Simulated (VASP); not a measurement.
# In2Au (Fm-3m) in VASP: settings compared

In2Au is run at these levels: LDA, PBEsol, BLYP; tasks: single point.

Program: VASP 6.6.1. These are calculated values, not measurements. Logs are shortened: lines on timing, memory, paths and dates and some standing lists are left out, and cuts for length are marked.

### Step 1. The cell of the first run

It takes space group Fm-3m (No. 225, cubic). Conventional cell: a = 6.502 Å, b = 6.502 Å, c = 6.502 Å, α = 90.00°, β = 90.00°, γ = 90.00°. In (site symmetry -43m) has 4 Au at 2.82 Å and 6 In at 3.25 Å within 3.7 Å. Within 3.7 Å of Au (site symmetry m-3m) lie 8 In at 2.82 Å.

### Step 2. Single point, LDA

INCAR

```
ALGO     = Normal         # electronic algorithm
EDIFF    = 1E-6           # SCF threshold, eV
ENCUT    = 520            # plane-wave cutoff, eV
ISIF     = 2              # what is computed and relaxed
ISMEAR   = 1              # smearing method
LASPH    = T              # aspherical terms in the spheres
LCHARG   = F              # write CHGCAR
LREAL    = F              # projectors in reciprocal space
LWAVE    = F              # write WAVECAR
NBANDS   = 26             # bands
NELM     = 60             # most SCF steps
PREC     = Accurate       # precision mode
SIGMA    = 0.1            # smearing width, eV
```

KPOINTS

```
k-points
0
Gamma
  9 9 9
```

POSCAR

```
In2Au
1.0
    4.5976080000      0.0000000000      0.0000000000
    2.2988040000      3.9816453246      0.0000000000
    2.2988040000      1.3272151082      3.7539312124
In Au
2 1
Direct
    0.2500000000      0.2500000000      0.2500000000
    0.7500000000      0.7500000000      0.7500000000
    0.0000000000      0.0000000000      0.0000000000
```

Potentials or basis: VASP PAW LDA potentials, release 64 (In_d, Au).

Started as:

```
cat potpaw_LDA.64/In_d/POTCAR potpaw_LDA.64/Au/POTCAR > POTCAR
mpirun -np 1 vasp_std > vasp.out
```

OUTCAR:

```text
EDIFF = 1E-6
   ENCUT = 520
   ISIF = 2
   ISMEAR = 1
   LASPH = T
   LREAL = F
   NELM = 60
   PREC = Accurate

 ion  position               nearest neighbor table
   1  0.250  0.250  0.250-   3 2.82   3 2.82   3 2.82   3 2.82   2 3.25   2 3.25   2 3.25   2 3.25
                             2 3.25   2 3.25
   2  0.750  0.750  0.750-   3 2.82   3 2.82   3 2.82   3 2.82   1 3.25   1 3.25   1 3.25   1 3.25
                             1 3.25   1 3.25
   3  0.000  0.000  0.000-   2 2.82   1 2.82   2 2.82   1 2.82   2 2.82   1 2.82   2 2.82   1 2.82

  LATTYP: Found a face centered cubic cell.
 ALAT       =     6.5019995880

  Lattice vectors:

 A1 = (   4.5976080000,   0.0000000000,   0.0000000000)
 A2 = (   2.2988040000,   3.9816453246,   0.0000000000)
 A3 = (   2.2988040000,   1.3272151082,   3.7539312124)

Analysis of symmetry for initial positions (statically):
=====================================================================
 Subroutine PRICEL returns:
 Original cell was already a primitive cell.

 Routine SETGRP: Setting up the symmetry group for a
 face centered cubic supercell.

 Subroutine GETGRP returns: Found 48 space group operations
 (whereof 48 operations were pure point group operations)
 out of a pool of 48 trial point group operations.

The static configuration has the point symmetry O_h .

Analysis of symmetry for dynamics (positions and initial velocities):
=====================================================================
 Subroutine PRICEL returns:
 Original cell was already a primitive cell.

 Routine SETGRP: Setting up the symmetry group for a
 face centered cubic supercell.

 Subroutine GETGRP returns: Found 48 space group operations
 (whereof 48 operations were pure point group operations)
 out of a pool of 48 trial point group operations.

The dynamic configuration has the point symmetry O_h .

 Subroutine INISYM returns: Found 48 space group operations
 (whereof 48 operations are pure point group operations),
 and found     1 'primitive' translations

----------------------------------------------------------------------------------------

                                     Primitive cell

  volume of cell :      68.7196

  direct lattice vectors                    reciprocal lattice vectors
     4.597608000  0.000000000  0.000000000     0.217504407 -0.125576228 -0.088795802
     2.298804000  3.981645325  0.000000000     0.000000000  0.251152455 -0.088795802
     2.298804000  1.327215108  3.753931212     0.000000000  0.000000000  0.266387407

  length of vectors
     4.597608000  4.597608000  4.597608000     0.266387407  0.266387407  0.266387407

  position of ions in fractional coordinates (direct lattice)
     0.250000000  0.250000000  0.250000000
     0.750000000  0.750000000  0.750000000
     0.000000000  0.000000000  0.000000000

  ion indices of the primitive-cell ions
   primitive index   ion index
                 1           1
                 2           2
                 3           3

----------------------------------------------------------------------------------------

 KPOINTS: k-points

Automatic generation of k-mesh.
 Grid dimensions read from file:
 generate k-points for:    9    9    9

 Generating k-lattice:

  Cartesian coordinates                     Fractional coordinates (reciprocal lattice)
     0.024167156 -0.013952914 -0.009866200     0.111111111  0.000000000  0.000000000
     0.000000000  0.027905828 -0.009866200     0.000000000  0.111111111 -0.000000000
     0.000000000  0.000000000  0.029598601     0.000000000  0.000000000  0.111111111

  Length of vectors
     0.029598601  0.029598601  0.029598601

  Shift w.r.t. Gamma in fractional coordinates (k-lattice)
     0.000000000  0.000000000  0.000000000

 Subroutine IBZKPT returns following result:
 ===========================================

 Found     35 irreducible k-points:

 Following reciprocal coordinates:
            Coordinates               Weight
  0.000000  0.000000  0.000000      1.000000
  0.111111 -0.000000 -0.000000      8.000000
  0.222222 -0.000000 -0.000000      8.000000
  0.333333  0.000000 -0.000000      8.000000
  0.444444 -0.000000 -0.000000      8.000000
  0.111111  0.111111 -0.000000      6.000000
[... 16 lines left out ...]
 -0.333333  0.333333  0.000000     12.000000
  0.444444  0.444444 -0.000000      6.000000
 [... further k-points ...]
   k-points           NKPTS =     35   k-points in BZ     NKDIM =     35   number of bands    NBANDS=     26
   number of dos      NEDOS =    301   number of ions     NIONS =      3
   total plane-waves  NPLWV =  46656
   dimension x,y,z NGX =    36 NGY =   36 NGZ =   36
   dimension x,y,z NGXF=    72 NGYF=   72 NGZF=   72
   ions per type =               2   1
   NGX,Y,Z   is equivalent  to a cutoff of  13.02, 13.02, 13.02 a.u.
   NGXF,Y,Z  is equivalent  to a cutoff of  26.03, 26.03, 26.03 a.u.
 SYSTEM =  unknown system
   PREC   = accura    normal or accurate (medium, high low for compatibility)
   ISTART =      0    job   : 0-new  1-cont  2-samecut
   ICHARG =      2    charge: 1-file 2-atom 10-const
   ISPIN  =      1    spin polarized calculation?
   LNONCOLLINEAR =      F non collinear calculations
   LSORBIT =      F    spin-orbit coupling
   LASPH  =      T    aspherical Exc in radial PAW
   ENCUT  =  520.0 eV  38.22 Ry    6.18 a.u.   8.55  8.55  8.55*2*pi/ulx,y,z
   NELM   =     60;   NELMIN=  2; NELMDL= -5     # of ELM steps
   EDIFF  = 0.1E-05   stopping-criterion for ELM
   LREAL  =      F    real-space projection
   EDIFFG = 0.1E-04   stopping-criterion for IOM
   NSW    =      0    number of steps for IOM
   IBRION =     -1    ionic relax: 0-MD 1-quasi-New 2-CG
   NFREE  =      0    steps in history (QN), initial steepest desc. (CG)
   ISIF   =      2    stress and relaxation
   ISYM   =      2    0-nonsym 1-usesym 2-fastsym
   POTIM  = 0.5000    time-step for ionic-motion
   TEBEG  =    0.0;   TEEND  =   0.0 temperature during run
   PSTRESS=    0.0 pullay stress
   NELECT =      37.0000    total number of electrons
   NUPDOWN=      -1.0000    fix difference up-down
   EMIN   =  10.00;   EMAX   =-10.00  energy-range for DOS
   EFERMI =   0.00;   METHOD = LEGACY
   ISMEAR =     1;   SIGMA  =   0.10  broadening in eV -4-tet -1-fermi 0-gaus
   EFERMI_NEDOS =   21; number of points for ismear=-14 and -15
   IALGO  =     38    algorithm
   IMIX   =      4    mixing-type and parameters
     AMIX     =   0.40;   BMIX     =  1.00
     AMIX_MAG =   1.60;   BMIX_MAG =  1.00
  volume/ion in A,a.u.               =      22.91       154.58
  Fermi-wavevector in a.u.,A,eV,Ry     =   1.331829  2.516792 24.133585  1.773768
  Thomas-Fermi vector in A             =   2.460810
   LORBIT       =      0    0 simple, 1 ext, 2 COOP (PROOUT), +10 PAW based schemes
   GGA     = CA    functional components
   LHFCALC =     F    Hartree Fock is set to
   AEXX    =    0.0000 exact exchange contribution
   IVDW    =     0    specifies the selected vdW correction
   LEPSILON=     F    determine dielectric tensor
   LRPA    =     F    only Hartree local field effects (RPA)
 non-spin polarized calculation
 Methfessel and Paxton  Order N= 1 SIGMA  =   0.10
  energy-cutoff  :      520.00
  volume of cell :       68.72
 maximum number of plane-waves:      1868
 NGX is ok and might be reduce to    36
   NGX = 17   NGY = 17   NGZ = 17

 number of electron      36.9999987 magnetization

 Free energy of the ion-electron system (eV)
  ---------------------------------------------------
  ext. energy  EPLUGINS =         0.00000000
  ---------------------------------------------------
  free energy    TOTEN  =       -11.68559192 eV

  energy without entropy =      -11.68366942  energy(sigma->0) =      -11.68495108

 E-fermi :   7.9983     XC(G=0): -11.0402

 val. band max:        7.9140546751   @ k =   0.1111   0.1111  -0.0000
 cond. band min:       8.0019677844   @ k =   0.4444   0.2222   0.1111
 fundamental gap:      0.0879131093
 Fermi energy:         7.9982533297

 k-point     1 :       0.0000    0.0000    0.0000
  band No.  band energies     occupation
      1      -6.9633      2.00000
      2      -6.9633      2.00000
      3      -6.8084      2.00000
      4      -6.8084      2.00000
      5      -6.8084      2.00000
      6      -6.5257      2.00000
[... 18 lines left out ...]
     25      13.4467      0.00000
     26      13.4467      0.00000

 k-point     2 :       0.1111   -0.0000   -0.0000
  band No.  band energies     occupation
      1      -6.9445      2.00000
      2      -6.9445      2.00000
      3      -6.8088      2.00000
      4      -6.7995      2.00000
      5      -6.7995      2.00000
      6      -6.5334      2.00000
[... 18 lines left out ...]
     25      13.5584      0.00000
     26      13.5584      0.00000

 k-point     3 :       0.2222   -0.0000   -0.0000
  band No.  band energies     occupation
      1      -6.8905      2.00000
      2      -6.8905      2.00000
      3      -6.8023      2.00000
      4      -6.7739      2.00000
      5      -6.7739      2.00000
      6      -6.5560      2.00000
[... 18 lines left out ...]
     25      14.3181      0.00000
     26      14.3181      0.00000

 k-point     4 :       0.3333    0.0000   -0.0000
  band No.  band energies     occupation
      1      -6.8081      2.00000
      2      -6.8081      2.00000
      3      -6.7777      2.00000
      4      -6.7348      2.00000
      5      -6.7348      2.00000
      6      -6.5919      2.00000
[... 18 lines left out ...]
     25      15.5197      0.00000
     26      15.5197      0.00000
[... 496 lines left out ...]
      1      -6.8518      2.00000
      2      -6.8464      2.00000
      3      -6.7731      2.00000
      4      -6.6742      2.00000
      5      -6.6574      2.00000
      6      -6.6495      2.00000
[... 18 lines left out ...]
     25      17.0997      0.00000
     26      17.5459      0.00000

 k-point    23 :      -0.3333    0.3333    0.0000
  band No.  band energies     occupation
      1      -6.8110      2.00000
      2      -6.7894      2.00000
      3      -6.7810      2.00000
      4      -6.7145      2.00000
      5      -6.6830      2.00000
      6      -6.6274      2.00000
[... 18 lines left out ...]
     25      16.3327      0.00000
     26      16.7273      0.00000

 k-point    24 :       0.4444    0.4444   -0.0000
  band No.  band energies     occupation
      1      -6.9111      2.00000
      2      -6.8984      2.00000
      3      -6.7561      2.00000
      4      -6.6693      2.00000
      5      -6.6693      2.00000
      6      -6.6333      2.00000
[... 18 lines left out ...]
     25      18.3373      0.00000
     26      18.5583      0.00000

 [... further k-points ...]
[... 5 lines left out ...]
  --------------------------------------------------------------------------------------
  -------------------------------------------------------------------------------------
  Total       -0.3830334     -0.3830334     -0.3830334     -0.0000000     -0.0000000      0.0000000
  in kB       -8.9303083     -8.9303083     -8.9303083     -0.0000000     -0.0000000      0.0000000
  external PRESSURE =      -8.9303083 kB  Pullay stress =       0.0000000 kB

 VOLUME and BASIS-vectors are now :
 -----------------------------------------------------------------------------
  energy-cutoff  :      520.00
  volume of cell :       68.72
      direct lattice vectors                 reciprocal lattice vectors
     4.597608000  0.000000000  0.000000000     0.217504407 -0.125576228 -0.088795802
     2.298804000  3.981645325  0.000000000     0.000000000  0.251152455 -0.088795802
     2.298804000  1.327215108  3.753931212     0.000000000  0.000000000  0.266387407

 POSITION                                       TOTAL-FORCE (eV/Angst)
 -----------------------------------------------------------------------------------
      2.29880      1.32722      0.93848        -0.000000      0.000000     -0.000000
      6.89641      3.98165      2.81545         0.000000     -0.000000      0.000000
      0.00000      0.00000      0.00000         0.000000     -0.000000      0.000000
 -----------------------------------------------------------------------------------
    total drift:                                0.000000      0.000000      0.000000

  FREE ENERGIE OF THE ION-ELECTRON SYSTEM (eV)
  ---------------------------------------------------
  free  energy   TOTEN  =       -11.6855919159 eV

  energy  without entropy=      -11.6836694218  energy(sigma->0) =      -11.68495108
```

It took 84 s on 1 thread of Intel Xeon 8259CL, shared host; peak memory 0.21 GiB.

Results:

```
Free energy            : -11.6856 eV
Pressure               : -0.9 GPa
Band gap on the k mesh : zero (an odd number of electrons rules out a gap without spin polarisation)
```

Caveat: spin-orbit coupling is left out, which moves the levels of the heavy elements.

(Part 1 of 2 ends here.)
